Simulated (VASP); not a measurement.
# Cu2O (Cuprite): what each functional gives, and what it costs, part 2 of 6

How far up the ladder of functionals must one climb to get the gap of Cu2O (Cuprite) right? The start is a cell from a database of measured crystal structures.

VASP 6.6.1, plane waves and PAW; the level of theory is named at each step.

So far, least gap on mesh and path (eV): step 2 (bands, level LDA) 0.531.

## 3. Bands with PBEsol

This step: PBEsol; plane waves and PAW (Cu, O) (VASP 6.6.1).

PBEsol restores the gradient expansion of exchange and is tuned for the cells of solids.

Contents of INCAR:

```
SYSTEM = Cu2O
PREC = Accurate
ENCUT = 520
EDIFF = 1E-06
NELM = 100
ISMEAR = 0
SIGMA = 0.02
LREAL = .FALSE.
ALGO = Normal
GGA = PS
NBANDS = 44
LASPH = .TRUE.
LORBIT = 11
LWAVE = .FALSE.
LCHARG = .FALSE.
KPAR = 2
NCORE = 4
```

Contents of POSCAR:

```
Cu2O
1.0
    4.2685000000      0.0000000000      0.0000000000
    0.0000000000      4.2685000000      0.0000000000
    0.0000000000      0.0000000000      4.2685000000
Cu O
4 2
Direct
    0.2500000000      0.2500000000      0.2500000000
    0.2500000000      0.7500000000      0.7500000000
    0.7500000000      0.7500000000      0.2500000000
    0.7500000000      0.2500000000      0.7500000000
    0.0000000000      0.0000000000      0.0000000000
    0.5000000000      0.5000000000      0.5000000000
```

Contents of KPOINTS:

```
Automatic mesh
0
Gamma
3 3 3
0 0 0
```

Contents of KPOINTS_OPT:

```
Line mode
16
Line-mode
Reciprocal
  0.00000000   0.00000000   0.00000000 GAMMA
  0.00000000   0.50000000   0.00000000 X

  0.00000000   0.50000000   0.00000000 X
  0.50000000   0.50000000   0.00000000 M

  0.50000000   0.50000000   0.00000000 M
  0.00000000   0.00000000   0.00000000 GAMMA

  0.00000000   0.00000000   0.00000000 GAMMA
  0.50000000   0.50000000   0.50000000 R

  0.50000000   0.50000000   0.50000000 R
  0.00000000   0.50000000   0.00000000 X

  0.50000000   0.50000000   0.00000000 M
  0.50000000   0.50000000   0.50000000 R
```

Potentials, in the order of the species: Cu and O (PBE family, release 64).

Run with:

```sh
> mpirun -np 8 vasp_std
```

Numbers of over 12 decimals in the logs are rounded to 6 here.

What it wrote:

```text
[banner, memory and clock lines left out]
running    8 mpi-ranks, on    1 nodes
 distrk:  each k-point on    4 cores,    2 groups
 distr:  one band on    4 cores,    1 groups

 POSCAR found type information on POSCAR CuO
 POSCAR found :  2 types and       6 ions
 [... a notice as in an earlier step ...]

 LDA part: xc-table for (Slater+PW92), standard interpolation
 POSCAR, INCAR and KPOINTS ok, starting setup
 FFT: planning ... GRIDC
 FFT: planning ... GRID_SOFT
 FFT: planning ... GRID
 WAVECAR not read
 entering main loop
       N       E                     dE             d eps       ncg     rms          rms(c)
DAV:   1     0.529715335869E+03    0.52972E+03   -0.23884E+04   372   0.200E+03
DAV:   2     0.564780757121E+02   -0.47324E+03   -0.43632E+03   352   0.398E+02
DAV:   3    -0.309474765632E+02   -0.87426E+02   -0.81600E+02   392   0.184E+02
DAV:   4    -0.361230784656E+02   -0.51756E+01   -0.51125E+01   496   0.548E+01
DAV:   5    -0.361721001067E+02   -0.49022E-01   -0.48989E-01   448   0.591E+00    0.195E+01
DAV:   6    -0.342003861276E+02    0.19717E+01   -0.48042E+01   452   0.123E+02    0.139E+01
DAV:   7    -0.299268982754E+02    0.42735E+01   -0.13093E+01   468   0.803E+01    0.282E+00
DAV:   8    -0.299435995773E+02   -0.16701E-01   -0.10084E+00   504   0.656E+00    0.148E+00
DAV:   9    -0.299182774508E+02    0.25322E-01   -0.49096E-02   456   0.262E+00    0.573E-01
DAV:  10    -0.299133226565E+02    0.49548E-02   -0.19798E-02   472   0.213E+00    0.189E-01
DAV:  11    -0.299130496201E+02    0.27304E-03   -0.21283E-03   488   0.544E-01    0.759E-02
DAV:  12    -0.299129492294E+02    0.10039E-03   -0.31216E-04   464   0.186E-01    0.164E-02
DAV:  13    -0.299129515988E+02   -0.23694E-05   -0.67524E-05   460   0.954E-02    0.713E-03
DAV:  14    -0.299129511629E+02    0.43592E-06   -0.56375E-06   396   0.363E-02
   1 F= -.29912951E+02 E0= -.29912951E+02  d E =-.114421E-35
 Start KPOINTS_OPT (optional k-point list driver)
k-point batch [1-4\96]
       N       E                     dE             ncg
DAV:   1     0.237424963984E+04    0.19073E+04      352
DAV:   2     0.478368228614E+03   -0.18959E+04      352
DAV:   3     0.124832640133E+03   -0.35354E+03      376
DAV:   4     0.101523119250E+03   -0.23310E+02      500
DAV:   5     0.101263454443E+03   -0.25966E+00      452
DAV:   6     0.101259642656E+03   -0.38118E-02      488
DAV:   7     0.101259542751E+03   -0.99906E-04      456
DAV:   8     0.101259538481E+03   -0.42700E-05      448
DAV:   9     0.101259538345E+03   -0.13607E-06      284
[...]
k-point batch [93-96\96]
       N       E                     dE             ncg
DAV:   1     0.237962750853E+04   -0.57709E+04      352
DAV:   2     0.454132431145E+03   -0.19255E+04      352
DAV:   3     0.107755337010E+03   -0.34638E+03      360
DAV:   4     0.899678082095E+02   -0.17788E+02      464
DAV:   5     0.896797511619E+02   -0.28806E+00      432
DAV:   6     0.896721954206E+02   -0.75557E-02      464
DAV:   7     0.896719036618E+02   -0.29176E-03      424
DAV:   8     0.896718885646E+02   -0.15097E-04      376
DAV:   9     0.896718876653E+02   -0.89928E-06      328
```

The job ended after 13 s (8 MPI ranks of Intel Xeon 6975P-C (Granite Rapids), shared host; peak memory 1.1 GiB).

Parts of OUTCAR (step 3):

```text
 Found      4 irreducible k-points:

   NELECT =      56.0000    total number of electrons

 E-fermi :   4.7268

 k-point     1 :       0.0000    0.0000    0.0000
  band No.  band energies     occupation
    ...
     24       2.9941      2.00000
     25       2.9941      2.00000
     26       4.5524      2.00000
     27       4.5524      2.00000
     28       4.5524      2.00000
     29       5.0429      0.00000
     30       5.7417      0.00000
     31       5.7417      0.00000
     32      12.4157      0.00000
     33      12.4157      0.00000
    ...

 k-point     2 :       0.3333    0.0000    0.0000
  band No.  band energies     occupation
    ...
     24       2.8978      2.00000
     25       3.1618      2.00000
     26       3.1618      2.00000
     27       4.3007      2.00000
     28       4.3007      2.00000
     29       5.9438      0.00000
     30       7.2536      0.00000
     31       7.2669      0.00000
     32      10.5040      0.00000
     33      12.0263      0.00000
    ...

  Total       -1.3443525     -1.3443525     -1.3443525     -0.0000000      0.0000000     -0.0000000
  in kB      -27.6947780    -27.6947780    -27.6947780     -0.0000000      0.0000000     -0.0000000
  external PRESSURE =     -27.6947780 kB  Pullay stress =       0.0000000 kB

 POSITION                                       TOTAL-FORCE (eV/Angst)
 -----------------------------------------------------------------------------------
      1.06713      1.06713      1.06713        -0.000000     -0.000000     -0.000000
      1.06713      3.20138      3.20138        -0.000000      0.000000     -0.000000
      3.20138      3.20138      1.06713         0.000000     -0.000000      0.000000
      3.20138      1.06713      3.20138        -0.000000      0.000000      0.000000
      0.00000      0.00000      0.00000         0.000000     -0.000000     -0.000000
      2.13425      2.13425      2.13425         0.000000      0.000000     -0.000000
 -----------------------------------------------------------------------------------
    total drift:                               -0.000000      0.000000      0.000000

  FREE ENERGIE OF THE ION-ELECTRON SYSTEM (eV)
  ---------------------------------------------------
  free  energy   TOTEN  =       -29.9129511629 eV

  energy  without entropy=      -29.9129511629  energy(sigma->0) =      -29.91295116

 total charge
# of ion       s       p       d       tot
------------------------------------------
    1        0.427   0.325   9.222   9.975
    2        0.427   0.325   9.222   9.975
    3        0.427   0.325   9.222   9.975
    4        0.427   0.325   9.222   9.975
    5        1.538   3.464   0.000   5.002
    6        1.538   3.464   0.000   5.002
--------------------------------------------------
tot          4.784   8.230  36.889  49.903

[... 9 parts as in an earlier step ...]

[... 3 further parts left out ...]
```

The PAW data sets were made with PBE, which is usual practice but a small mismatch for other functionals. At this level the cell is under a tension of 2.8 GPa, so at these settings it is away from equilibrium.

This step gave:

```yaml
free_energy_toten: -29.91 eV
fermi_energy: 4.727 eV
pressure: -2.769 GPa
least_gap_on_mesh_and_path: 0.4902 eV
least_direct_gap_on_mesh_and_path: 0.4905 eV
```

The electronic bands at the labelled points (eV, zero at the valence-band top; v1 is the highest filled band, c1 the lowest empty one):

```csv
point,v4,v3,v2,v1,c1,c2,c3,c4
Γ,-1.56,0.00,0.00,0.00,0.49,1.19,1.19,7.86
0.53 of the way,-1.51,-1.45,-0.17,-0.17,1.09,2.21,2.62,6.73
X,-1.18,-1.18,-0.40,-0.40,2.22,2.22,4.18,4.18
0.53 of the way,-1.23,-1.23,-0.55,-0.55,2.17,2.17,3.85,3.85
M,-1.19,-1.19,-0.66,-0.66,1.86,1.86,3.82,3.82
0.53 of the way,-1.51,-1.20,-0.55,-0.25,1.33,2.47,3.02,5.59
Γ,-1.56,0.00,0.00,0.00,0.49,1.19,1.19,7.86
0.47 of the way,-1.52,-0.86,-0.86,-0.42,1.69,3.06,3.06,4.74
R,-1.01,-0.57,-0.57,-0.57,2.40,2.40,2.40,4.84
0.53 of the way,-1.31,-1.10,-0.67,-0.56,2.27,2.78,3.12,4.41
X,-1.18,-1.18,-0.40,-0.40,2.22,2.22,4.18,4.18
jump to M,-1.19,-1.19,-0.66,-0.66,1.86,1.86,3.82,3.82
0.47 of the way,-0.98,-0.98,-0.85,-0.60,1.68,3.30,3.33,3.33
R,-1.01,-0.57,-0.57,-0.57,2.40,2.40,2.40,4.84
```

Of the projections kept (Cu, O), the largest for each band there; the rest of the weight can lie on other orbitals:

```csv
point,v4,v3,v2,v1,c1,c2,c3,c4
Γ,Cu 1.00,Cu 0.86,Cu 0.86,Cu 0.86,Cu 0.87,Cu 1.00,Cu 1.00,Cu 0.63
X,Cu 0.84,Cu 0.84,Cu 0.87,Cu 0.87,Cu 0.64,Cu 0.64,Cu 1.00,Cu 1.00
M,Cu 0.84,Cu 0.84,Cu 0.87,Cu 0.87,Cu 0.88,Cu 0.88,Cu 0.51,Cu 0.51
Γ,Cu 1.00,Cu 0.86,Cu 0.86,Cu 0.86,Cu 0.87,Cu 1.00,Cu 1.00,Cu 0.63
R,Cu 0.97,Cu 0.92,Cu 0.92,Cu 0.92,Cu 0.54,Cu 0.54,Cu 0.54,Cu 0.63
X,Cu 0.84,Cu 0.84,Cu 0.87,Cu 0.87,Cu 0.64,Cu 0.64,Cu 1.00,Cu 1.00
```

The gap is 0.49 eV, direct at Γ. Against LDA that is -0.04 eV; the cost is about the same. The direct gap lies -1.68 eV from the measured 2.17 eV.

## 4. Bands with PBE

This step: PBE; plane waves and PAW (Cu, O) (VASP 6.6.1).

PBE, the usual starting point, adds the gradient of the density.

Edit INCAR of step 3 so:

```diff
@@ -9,3 +9,3 @@
 ALGO = Normal
-GGA = PS
+GGA = PE
 NBANDS = 44
```

POSCAR is that of step 3.

KPOINTS is that of step 3.

KPOINTS_OPT is that of step 3.

Run with:

```sh
> mpirun -np 8 vasp_std
```

What it wrote:

```text
[banner, memory and clock lines left out]
running    8 mpi-ranks, on    1 nodes
[...]
LDA part: xc-table for (Slater+PW92), standard interpolation
 POSCAR, INCAR and KPOINTS ok, starting setup
[...]
entering main loop
       N       E                     dE             d eps       ncg     rms          rms(c)
DAV:   1     0.535471930855E+03    0.53547E+03   -0.23945E+04   368   0.200E+03
DAV:   2     0.593237474329E+02   -0.47615E+03   -0.43900E+03   352   0.398E+02
DAV:   3    -0.280951512583E+02   -0.87419E+02   -0.81981E+02   388   0.185E+02
DAV:   4    -0.332836890143E+02   -0.51885E+01   -0.51216E+01   472   0.551E+01
[...]
DAV:  12    -0.272316112436E+02    0.43702E-04   -0.26864E-04   456   0.162E-01    0.120E-02
DAV:  13    -0.272316113546E+02   -0.11107E-06   -0.28449E-05   444   0.680E-02    0.328E-03
DAV:  14    -0.272316115102E+02   -0.15560E-06   -0.37407E-06   332   0.247E-02
   1 F= -.27231612E+02 E0= -.27231612E+02  d E =-.150771E-42
 Start KPOINTS_OPT (optional k-point list driver)
k-point batch [1-4\96]
       N       E                     dE             ncg
DAV:   1     0.241749349478E+04    0.19506E+04      352
DAV:   2     0.519164282423E+03   -0.18983E+04      352
DAV:   3     0.164201821957E+03   -0.35496E+03      368
DAV:   4     0.140546658656E+03   -0.23655E+02      500
DAV:   5     0.140290476270E+03   -0.25618E+00      444
DAV:   6     0.140286449906E+03   -0.40264E-02      492
DAV:   7     0.140286359219E+03   -0.90687E-04      448
DAV:   8     0.140286355537E+03   -0.36814E-05      444
DAV:   9     0.140286355366E+03   -0.17076E-06      288
[...]
k-point batch [93-96\96]
       N       E                     dE             ncg
DAV:   1     0.242259549473E+04   -0.57280E+04      352
DAV:   2     0.494703310275E+03   -0.19279E+04      352
DAV:   3     0.146977391119E+03   -0.34773E+03      360
DAV:   4     0.129129268844E+03   -0.17848E+02      464
DAV:   5     0.128841157266E+03   -0.28811E+00      432
DAV:   6     0.128833517859E+03   -0.76394E-02      464
DAV:   7     0.128833220100E+03   -0.29776E-03      432
DAV:   8     0.128833204623E+03   -0.15478E-04      376
DAV:   9     0.128833203699E+03   -0.92339E-06      328
```

Elapsed: 13 s, on 8 MPI ranks; peak memory 1.1 GiB; 78 s of CPU time.

OUTCAR, selected parts (step 4):

```text
  Total        1.7762949      1.7762949      1.7762949      0.0000000      0.0000000     -0.0000000
  in kB       36.5931491     36.5931491     36.5931491      0.0000000      0.0000000     -0.0000000
  external PRESSURE =      36.5931491 kB  Pullay stress =       0.0000000 kB

 POSITION                                       TOTAL-FORCE (eV/Angst)
 -----------------------------------------------------------------------------------
      1.06713      1.06713      1.06713         0.000000     -0.000000     -0.000000
      1.06713      3.20138      3.20138         0.000000      0.000000      0.000000
      3.20138      3.20138      1.06713        -0.000000     -0.000000     -0.000000
      3.20138      1.06713      3.20138        -0.000000      0.000000     -0.000000
      0.00000      0.00000      0.00000        -0.000000      0.000000     -0.000000
      2.13425      2.13425      2.13425        -0.000000      0.000000     -0.000000
 -----------------------------------------------------------------------------------
    total drift:                               -0.000000      0.000000      0.000000

  FREE ENERGIE OF THE ION-ELECTRON SYSTEM (eV)
  ---------------------------------------------------
  free  energy   TOTEN  =       -27.2316115102 eV

  energy  without entropy=      -27.2316115102  energy(sigma->0) =      -27.23161151

[... 2 parts as in an earlier step ...]

[... 1 further part left out ...]
[key lines of the parts left out:]
E-fermi :   4.9112
```

At this level the cell is under a pressure of 3.7 GPa, so at these settings it is away from equilibrium.

Electronic bands along the path, in eV, zero at the valence-band top; v1 is the highest filled band, c1 the lowest empty one:

```csv
point,v4,v3,v2,v1,c1,c2,c3,c4
Γ,-1.57,0.00,0.00,0.00,0.53,1.26,1.26,7.91
0.53 of the way,-1.52,-1.43,-0.17,-0.17,1.12,2.28,2.66,6.78
X,-1.19,-1.19,-0.39,-0.39,2.25,2.25,4.23,4.23
0.53 of the way,-1.24,-1.24,-0.54,-0.54,2.21,2.21,3.89,3.89
M,-1.20,-1.20,-0.65,-0.65,1.91,1.91,3.85,3.85
0.53 of the way,-1.51,-1.19,-0.54,-0.24,1.36,2.52,3.06,5.65
Γ,-1.57,0.00,0.00,0.00,0.53,1.26,1.26,7.91
0.47 of the way,-1.51,-0.86,-0.86,-0.41,1.72,3.11,3.11,4.81
R,-0.98,-0.57,-0.57,-0.57,2.47,2.47,2.47,4.87
0.53 of the way,-1.31,-1.10,-0.66,-0.56,2.31,2.82,3.18,4.46
X,-1.19,-1.19,-0.39,-0.39,2.25,2.25,4.23,4.23
jump to M,-1.20,-1.20,-0.65,-0.65,1.91,1.91,3.85,3.85
0.47 of the way,-0.98,-0.98,-0.83,-0.60,1.75,3.36,3.38,3.38
R,-0.98,-0.57,-0.57,-0.57,2.47,2.47,2.47,4.87
```

Of the projections kept (Cu, O), the largest for each band there; the rest of the weight can lie on other orbitals:

```csv
point,v4,v3,v2,v1,c1,c2,c3,c4
Γ,Cu 1.00,Cu 0.86,Cu 0.86,Cu 0.86,Cu 0.87,Cu 1.00,Cu 1.00,Cu 0.64
X,Cu 0.84,Cu 0.84,Cu 0.87,Cu 0.87,Cu 0.64,Cu 0.64,Cu 1.00,Cu 1.00
M,Cu 0.84,Cu 0.84,Cu 0.87,Cu 0.87,Cu 0.88,Cu 0.88,Cu 0.51,Cu 0.51
Γ,Cu 1.00,Cu 0.86,Cu 0.86,Cu 0.86,Cu 0.87,Cu 1.00,Cu 1.00,Cu 0.64
R,Cu 0.98,Cu 0.92,Cu 0.92,Cu 0.92,Cu 0.55,Cu 0.55,Cu 0.55,Cu 0.63
X,Cu 0.84,Cu 0.84,Cu 0.87,Cu 0.87,Cu 0.64,Cu 0.64,Cu 1.00,Cu 1.00
```

The gap is 0.53 eV, direct at Γ. Against LDA that is -0.01 eV; the cost is about the same. The direct gap lies -1.64 eV from the measured 2.17 eV.

## 5. Bands with r2SCAN

This step: r2SCAN; plane waves and PAW (Cu, O) (VASP 6.6.1).

r2SCAN adds the kinetic-energy density, costs more than a GGA and is run with LASPH.

Edit INCAR of step 4 so:

```diff
@@ -9,5 +9,5 @@
 ALGO = Normal
-GGA = PE
+METAGGA = R2SCAN
+LASPH = .TRUE.
 NBANDS = 44
-LASPH = .TRUE.
 LORBIT = 11
```

POSCAR is that of step 4.

KPOINTS is that of step 4.

KPOINTS_OPT is that of step 4.

Run with:

```sh
> mpirun -np 8 vasp_std
```

What it wrote:

```text
[banner, memory and clock lines left out]
running    8 mpi-ranks, on    1 nodes
[...]
[... a notice as in an earlier step ...]

 LDA part: xc-table for (None), standard interpolation
 POSCAR, INCAR and KPOINTS ok, starting setup
[...]
entering main loop
       N       E                     dE             d eps       ncg     rms          rms(c)
DAV:   1     0.507135646066E+03    0.50714E+03   -0.24532E+04   368   0.205E+03
DAV:   2     0.194288340781E+02   -0.48771E+03   -0.45014E+03   352   0.408E+02
DAV:   3    -0.704198160991E+02   -0.89849E+02   -0.84189E+02   384   0.190E+02
DAV:   4    -0.757036945236E+02   -0.52839E+01   -0.52176E+01   484   0.560E+01
[...]
DAV:  13    -0.581782729297E+02    0.65770E-05   -0.15372E-04   488   0.101E-01    0.217E-02
DAV:  14    -0.581782628308E+02    0.10099E-04   -0.42057E-05   488   0.951E-02    0.266E-03
DAV:  15    -0.581782619325E+02    0.89823E-06   -0.16931E-06   308   0.111E-02
   1 F= -.58178262E+02 E0= -.58178262E+02  d E =-.111698E-29
 Start KPOINTS_OPT (optional k-point list driver)
k-point batch [1-4\96]
       N       E                     dE             ncg
DAV:   1     0.240656163767E+04    0.19396E+04      352
DAV:   2     0.450379126403E+03   -0.19562E+04      360
DAV:   3     0.847350264569E+02   -0.36564E+03      368
DAV:   4     0.623123151103E+02   -0.22423E+02      472
DAV:   5     0.620158791424E+02   -0.29644E+00      428
DAV:   6     0.620074791568E+02   -0.84000E-02      508
DAV:   7     0.620072398041E+02   -0.23935E-03      448
DAV:   8     0.620072271694E+02   -0.12635E-04      452
DAV:   9     0.620072264377E+02   -0.73168E-06      276
[...]
k-point batch [93-96\96]
       N       E                     dE             ncg
DAV:   1     0.241327664557E+04   -0.57373E+04      352
DAV:   2     0.429553654895E+03   -0.19837E+04      352
DAV:   3     0.695322789443E+02   -0.36002E+03      360
DAV:   4     0.511977520686E+02   -0.18335E+02      456
[...]
DAV:   8     0.508924585650E+02   -0.20332E-04      392
DAV:   9     0.508924573406E+02   -0.12244E-05      344
DAV:  10     0.508924572566E+02   -0.84001E-07      264
```

Run time: 36 s. Hardware: 8 MPI ranks; peak memory 1.1 GiB; 3.8 min of CPU time.

OUTCAR, selected parts (step 5):

```text
  Total       -0.2264587     -0.2264587     -0.2264587     -0.0000000      0.0000000     -0.0000000
  in kB       -4.6652362     -4.6652362     -4.6652362     -0.0000000      0.0000000     -0.0000000
  external PRESSURE =      -4.6652362 kB  Pullay stress =       0.0000000 kB

 POSITION                                       TOTAL-FORCE (eV/Angst)
 -----------------------------------------------------------------------------------
      1.06713      1.06713      1.06713         0.000000      0.000000      0.000000
      1.06713      3.20138      3.20138        -0.000000     -0.000000      0.000000
      3.20138      3.20138      1.06713        -0.000000     -0.000000      0.000000
      3.20138      1.06713      3.20138         0.000000     -0.000000     -0.000000
      0.00000      0.00000      0.00000        -0.000000      0.000000     -0.000000
      2.13425      2.13425      2.13425         0.000000      0.000000     -0.000000
 -----------------------------------------------------------------------------------
    total drift:                               -0.000000      0.000000      0.000000

  FREE ENERGIE OF THE ION-ELECTRON SYSTEM (eV)
  ---------------------------------------------------
  free  energy   TOTEN  =       -58.1782619325 eV

  energy  without entropy=      -58.1782619325  energy(sigma->0) =      -58.17826193

[... 2 parts as in an earlier step ...]

[... 1 further part left out ...]
[key lines of the parts left out:]
E-fermi :   4.6954
```

Electronic bands along the path, in eV, zero at the valence-band top; v1 is the highest filled band, c1 the lowest empty one:

```csv
point,v4,v3,v2,v1,c1,c2,c3,c4
Γ,-1.64,0.00,0.00,0.00,0.75,1.52,1.52,8.42
0.53 of the way,-1.60,-1.43,-0.16,-0.16,1.36,2.54,2.90,7.14
X,-1.27,-1.27,-0.37,-0.37,2.51,2.51,4.53,4.53
0.53 of the way,-1.32,-1.32,-0.54,-0.54,2.49,2.49,4.20,4.20
M,-1.28,-1.28,-0.65,-0.65,2.20,2.20,4.15,4.15
0.53 of the way,-1.58,-1.22,-0.55,-0.24,1.60,2.78,3.32,6.01
Γ,-1.64,0.00,0.00,0.00,0.75,1.52,1.52,8.42
0.47 of the way,-1.55,-0.88,-0.88,-0.40,1.97,3.38,3.38,5.19
R,-0.93,-0.59,-0.59,-0.59,2.75,2.75,2.75,5.24
0.53 of the way,-1.36,-1.16,-0.63,-0.57,2.58,3.10,3.47,4.80
X,-1.27,-1.27,-0.37,-0.37,2.51,2.51,4.53,4.53
jump to M,-1.28,-1.28,-0.65,-0.65,2.20,2.20,4.15,4.15
0.47 of the way,-1.02,-1.02,-0.80,-0.61,2.02,3.66,3.66,3.68
R,-0.93,-0.59,-0.59,-0.59,2.75,2.75,2.75,5.24
```

Of the projections kept (Cu, O), the largest for each band there; the rest of the weight can lie on other orbitals:

```csv
point,v4,v3,v2,v1,c1,c2,c3,c4
Γ,Cu 1.00,Cu 0.87,Cu 0.87,Cu 0.87,Cu 0.88,Cu 1.00,Cu 1.00,Cu 0.65
X,Cu 0.84,Cu 0.84,Cu 0.88,Cu 0.88,Cu 0.65,Cu 0.65,Cu 1.00,Cu 1.00
M,Cu 0.84,Cu 0.84,Cu 0.88,Cu 0.88,Cu 0.89,Cu 0.89,Cu 0.53,Cu 0.53
Γ,Cu 1.00,Cu 0.87,Cu 0.87,Cu 0.87,Cu 0.88,Cu 1.00,Cu 1.00,Cu 0.65
R,Cu 0.98,Cu 0.92,Cu 0.92,Cu 0.92,Cu 0.57,Cu 0.57,Cu 0.57,Cu 0.65
X,Cu 0.84,Cu 0.84,Cu 0.88,Cu 0.88,Cu 0.65,Cu 0.65,Cu 1.00,Cu 1.00
```

The gap is 0.75 eV, direct at Γ. Against LDA that is +0.22 eV; this run took 3.2 times the core time. The direct gap lies -1.42 eV from the measured 2.17 eV.

(Part 2 of 6 ends here.)

[Lines on the potential files, build, host, timing and source positions are cut from VASP's logs without a mark.]

[Logs are printed without paths, hosts, clocks, repeated set-up lines and the standing remarks that a program may print on its own settings, such as how far it seeks lower states.]

[Hosts, paths, dates, database ids (printed as entryN), source tags and the programs' standing remarks are cut or masked in the printed files.]

[A measured line is paired with the nearest computed mode of its activity, which favours agreement.]

[In band tables of VASP the shares of atoms and orbitals are scaled to a sum of 1 inside the atoms' spheres.]
